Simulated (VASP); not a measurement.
# YCu (Amm2) in VASP: further runs, part 2 of 2

VASP 6.6.1. Earlier steps stand in the parts before.

## Step 3: Single point, PBEsol (atom 2 (Cu) moved by (-0.300, -0.300) A along y and z)

INCAR

```
  PREC = Accurate
  ENCUT = 520
  EDIFF = 1E-6
  ISMEAR = 0
  SIGMA = 0.15
  LREAL = False
  LASPH = True
  NELM = 100
  ALGO = Normal
  ISIF = 2
  LWAVE = False
  LCHARG = False
  GGA = PS
  NBANDS = 18
```

KPOINTS

```
regular mesh
0
Gamma
  14 14 14
```

POSCAR

```
YCu
1.0
    3.4581153900      0.0000000000      0.0000000000
    0.0000000000      3.4581153900      0.0000000000
    0.0000000000      0.0000000000      3.4581153900
Y Cu
1 1
Direct
    0.0000000000      0.0000000000      0.0000000000
    0.5000000000      0.4132475449      0.4132475449
```

Potentials or basis: VASP PAW PBE potentials, release 64 (Y_sv, Cu).

Launch:

```
cat potpaw_PBE.64/Y_sv/POTCAR potpaw_PBE.64/Cu/POTCAR > POTCAR
mpirun -np 1 vasp_std > vasp.out
```

OUTCAR:

```text
PREC = Accurate
   ENCUT = 520
   EDIFF = 1E-6
   ISMEAR = 0
   LREAL = False
   LASPH = True
   NELM = 100
   ISIF = 2
   GGA = PS

 ion  position               nearest neighbor table
   1  0.000  0.000  0.000-   2 2.66   2 2.66   2 3.02   2 3.02   2 3.02   2 3.02   2 3.35   2 3.35

   2  0.500  0.413  0.413-   1 2.66   1 2.66   1 3.02   1 3.02   1 3.02   1 3.02   1 3.35   1 3.35

  LATTYP: Found a simple cubic cell.
 ALAT       =     3.4581153900

  Lattice vectors:

 A1 = (   3.4581153900,   0.0000000000,   0.0000000000)
 A2 = (   0.0000000000,   3.4581153900,   0.0000000000)
 A3 = (   0.0000000000,   0.0000000000,   3.4581153900)

Analysis of symmetry for initial positions (statically):
=====================================================================
 Subroutine PRICEL returns:
 Original cell was already a primitive cell.

 Routine SETGRP: Setting up the symmetry group for a
 simple cubic supercell.

 Subroutine GETGRP returns: Found  4 space group operations
 (whereof  4 operations were pure point group operations)
 out of a pool of 48 trial point group operations.

The static configuration has the point symmetry C_2v.

Analysis of symmetry for dynamics (positions and initial velocities):
=====================================================================
 Subroutine PRICEL returns:
 Original cell was already a primitive cell.

 Routine SETGRP: Setting up the symmetry group for a
 simple cubic supercell.

 Subroutine GETGRP returns: Found  4 space group operations
 (whereof  4 operations were pure point group operations)
 out of a pool of 48 trial point group operations.

The dynamic configuration has the point symmetry C_2v.

 Subroutine INISYM returns: Found  4 space group operations
 (whereof  4 operations are pure point group operations),
 and found     1 'primitive' translations

[... 102 lines left out ...]
   POTIM  = 0.5000    time-step for ionic-motion
   TEBEG  =    0.0;   TEEND  =   0.0 temperature during run
   PSTRESS=    0.0 pullay stress
   NELECT =      22.0000    total number of electrons
   NUPDOWN=      -1.0000    fix difference up-down
   EMIN   =  10.00;   EMAX   =-10.00  energy-range for DOS
   EFERMI =   0.00;   METHOD = LEGACY
   ISMEAR =     0;   SIGMA  =   0.15  broadening in eV -4-tet -1-fermi 0-gaus
   EFERMI_NEDOS =   21; number of points for ismear=-14 and -15
   IALGO  =     38    algorithm
   IMIX   =      4    mixing-type and parameters
     AMIX     =   0.40;   BMIX     =  1.00
     AMIX_MAG =   1.60;   BMIX_MAG =  1.00
  volume/ion in A,a.u.               =      20.68       139.54
  Fermi-wavevector in a.u.,A,eV,Ry     =   1.326507  2.506735 23.941098  1.759621
  Thomas-Fermi vector in A             =   2.455889
   LORBIT       =      0    0 simple, 1 ext, 2 COOP (PROOUT), +10 PAW based schemes
   GGA     = PS    functional components
   LHFCALC =     F    Hartree Fock is set to
   AEXX    =    0.0000 exact exchange contribution
   IVDW    =     0    specifies the selected vdW correction
   LEPSILON=     F    determine dielectric tensor
   LRPA    =     F    only Hartree local field effects (RPA)
 non-spin polarized calculation
 Gauss-broadening in eV      SIGMA  =   0.15
  energy-cutoff  :      520.00
  volume of cell :       41.35
 maximum number of plane-waves:      1141
 NGX is ok and might be reduce to    28
   NGX = 13   NGY = 13   NGZ = 13

 number of electron      22.0000013 magnetization

 Free energy of the ion-electron system (eV)
  ---------------------------------------------------
  ext. energy  EPLUGINS =         0.00000000
  ---------------------------------------------------
  free energy    TOTEN  =       -11.31140142 eV

  energy without entropy =      -11.29855928  energy(sigma->0) =      -11.30498035

 E-fermi :   4.5817     XC(G=0): -10.8183

 val. band max:        4.5695712482   @ k =  -0.3571  -0.3571   0.2143
 cond. band min:       4.5819528958   @ k =   0.5000   0.5000   0.1429
 fundamental gap:      0.0123816476
 Fermi energy:         4.5816977115

 k-point     1 :       0.0000    0.0000    0.0000
  band No.  band energies     occupation
      1     -37.8649      2.00000
      2     -17.7240      2.00000
      3     -17.7088      2.00000
      4     -17.6920      2.00000
      5      -1.8656      2.00000
      6       0.7702      2.00000
[... 481 lines left out ...]
      5      -1.0549      2.00000
      6       0.9025      2.00000
[... 10 lines left out ...]
     17      12.7460      0.00000
     18      13.2700      0.00000

 [... further k-points ...]
[... 5 lines left out ...]
  --------------------------------------------------------------------------------------
  -------------------------------------------------------------------------------------
  Total        0.5272844      0.2252789      0.2252789     -0.0000000      0.8386376      0.0000000
  in kB       20.4285287      8.7279564      8.7279564     -0.0000000     32.4912538      0.0000000
  external PRESSURE =      12.6281472 kB  Pullay stress =       0.0000000 kB

 VOLUME and BASIS-vectors are now :
 -----------------------------------------------------------------------------
  energy-cutoff  :      520.00
  volume of cell :       41.35
      direct lattice vectors                 reciprocal lattice vectors
     3.458115390  0.000000000  0.000000000     0.289174850  0.000000000  0.000000000
     0.000000000  3.458115390  0.000000000     0.000000000  0.289174850  0.000000000
     0.000000000  0.000000000  3.458115390     0.000000000  0.000000000  0.289174850

 POSITION                                       TOTAL-FORCE (eV/Angst)
 -----------------------------------------------------------------------------------
      0.00000      0.00000      0.00000         0.000000     -0.986545     -0.986545
      1.72906      1.42906      1.42906         0.000000      0.986545      0.986545
 -----------------------------------------------------------------------------------
    total drift:                                0.000000     -0.001009     -0.001000

  FREE ENERGIE OF THE ION-ELECTRON SYSTEM (eV)
  ---------------------------------------------------
  free  energy   TOTEN  =       -11.3114014246 eV

  energy  without entropy=      -11.2985592802  energy(sigma->0) =      -11.30498035
```

OSZICAR:

```text
N       E                     dE             d eps       ncg     rms          rms(c)
DAV:   1     0.122484685797E+03    0.12248E+03   -0.10893E+04 16452   0.155E+03
DAV:   2    -0.623224238083E+01   -0.12872E+03   -0.12364E+03 17268   0.312E+02
DAV:   3    -0.126431607675E+02   -0.64109E+01   -0.62388E+01 22584   0.691E+01
DAV:   4    -0.128916317453E+02   -0.24847E+00   -0.24674E+00 24316   0.108E+01
DAV:   5    -0.128976806739E+02   -0.60489E-02   -0.60433E-02 21788   0.151E+00    0.389E+01
DAV:   6    -0.140226191082E+02   -0.11249E+01   -0.33360E+01 17582   0.121E+02    0.149E+01
DAV:   7    -0.114114783520E+02    0.26111E+01   -0.12271E+01 17810   0.547E+01    0.138E+01
DAV:   8    -0.113690041718E+02    0.42474E-01   -0.64245E-01 21438   0.594E+00    0.449E+00
DAV:   9    -0.113601578822E+02    0.88463E-02   -0.26021E-02 21398   0.152E+00    0.423E+00
DAV:  10    -0.113472134217E+02    0.12944E-01   -0.16523E-02 22902   0.224E+00    0.481E+00
DAV:  11    -0.113141988765E+02    0.33015E-01   -0.22554E-01 22560   0.763E+00    0.151E+00
DAV:  12    -0.113136902781E+02    0.50860E-03   -0.16278E-02 21088   0.114E+00    0.135E+00
DAV:  13    -0.113125087645E+02    0.11815E-02   -0.12186E-03 21868   0.265E-01    0.884E-01
DAV:  14    -0.113114145609E+02    0.10942E-02   -0.29668E-03 22614   0.470E-01    0.219E-01
DAV:  15    -0.113114018516E+02    0.12709E-04   -0.63335E-04 24012   0.171E-01    0.569E-02
DAV:  16    -0.113114036997E+02   -0.18481E-05   -0.11427E-05 19118   0.237E-02    0.695E-02
DAV:  17    -0.113114012993E+02    0.24004E-05   -0.20627E-05 20166   0.533E-02    0.860E-03
DAV:  18    -0.113114014246E+02   -0.12524E-06   -0.20343E-06 16476   0.167E-02
   1 F= -.11311401E+02 E0= -.11304980E+02  d E =-.128421E-01
```

stdout:

```text
POSCAR found type information on POSCAR Y Cu
 POSCAR found :  2 types and       2 ions
 scaLAPACK will be used
 -----------------------------------------------------------------------------
|                                                                             |
|                                                                             |
|     You enforced a specific xc type in the INCAR file but a different       |
|     I HOPE YOU KNOW WHAT YOU ARE DOING!                                     |
|                                                                             |
 -----------------------------------------------------------------------------

 LDA part: xc-table for (Slater+PW92), standard interpolation
 POSCAR, INCAR and KPOINTS ok, starting setup
 FFT: planning ... GRIDC
 FFT: planning ... GRID_SOFT
 FFT: planning ... GRID
 WAVECAR not read
 entering main loop
```

It took 3.2 min on 1 thread of Intel Xeon 6975P-C (Granite Rapids), shared host; peak memory 0.5 GiB.

What came out:

```yaml
Free_energy: -11.3114 eV
Pressure: 1.3 GPa
Largest_force: 1.395 eV/Å
Band_gap_on_the_k_mesh: zero (band 11 reaches 5.09 eV, above the bottom of band 12 at 3.07 eV)
```

Forces on the atoms (eV/Å):
```
Y    0.000 -0.987 -0.987
Cu   0.000  0.987  0.987
```

Levels at points of the mesh, in eV from the Fermi level:
```
           k point  band 7  band 8  band 9  band 10  band 11  band 12  band 13  band 14  band 15  band 16
(0.00, 0.00, 0.00)   -3.65   -3.14   -2.99    -2.98     0.16     0.45     4.69     4.69     4.77     6.33
(0.50, 0.00, 0.00)   -3.23   -3.16   -3.00    -2.98    -2.19     0.63     1.93     2.17     4.96     6.29
(0.00, 0.50, 0.00)   -3.14   -3.11   -3.02    -3.02    -2.10     0.59     1.86     2.09     4.93     6.42
(0.50, 0.50, 0.00)   -3.27   -3.24   -2.78    -2.20     0.28     0.68     1.32     3.28     3.38     6.15
(0.00, 0.50, 0.50)   -3.38   -3.29   -2.75    -2.06     0.11     0.69     1.62     3.27     3.48     6.14
(0.50, 0.50, 0.50)   -3.24   -2.77   -2.74    -1.71    -1.60    -1.50     1.81     6.03     6.16     6.30
```

Caveat: the cell differs from its parent crystal (atom 2 (Cu) moved by (-0.300, -0.300) A along y and z); the PAW data sets were made with another functional, which shifts forces and pressure a little.
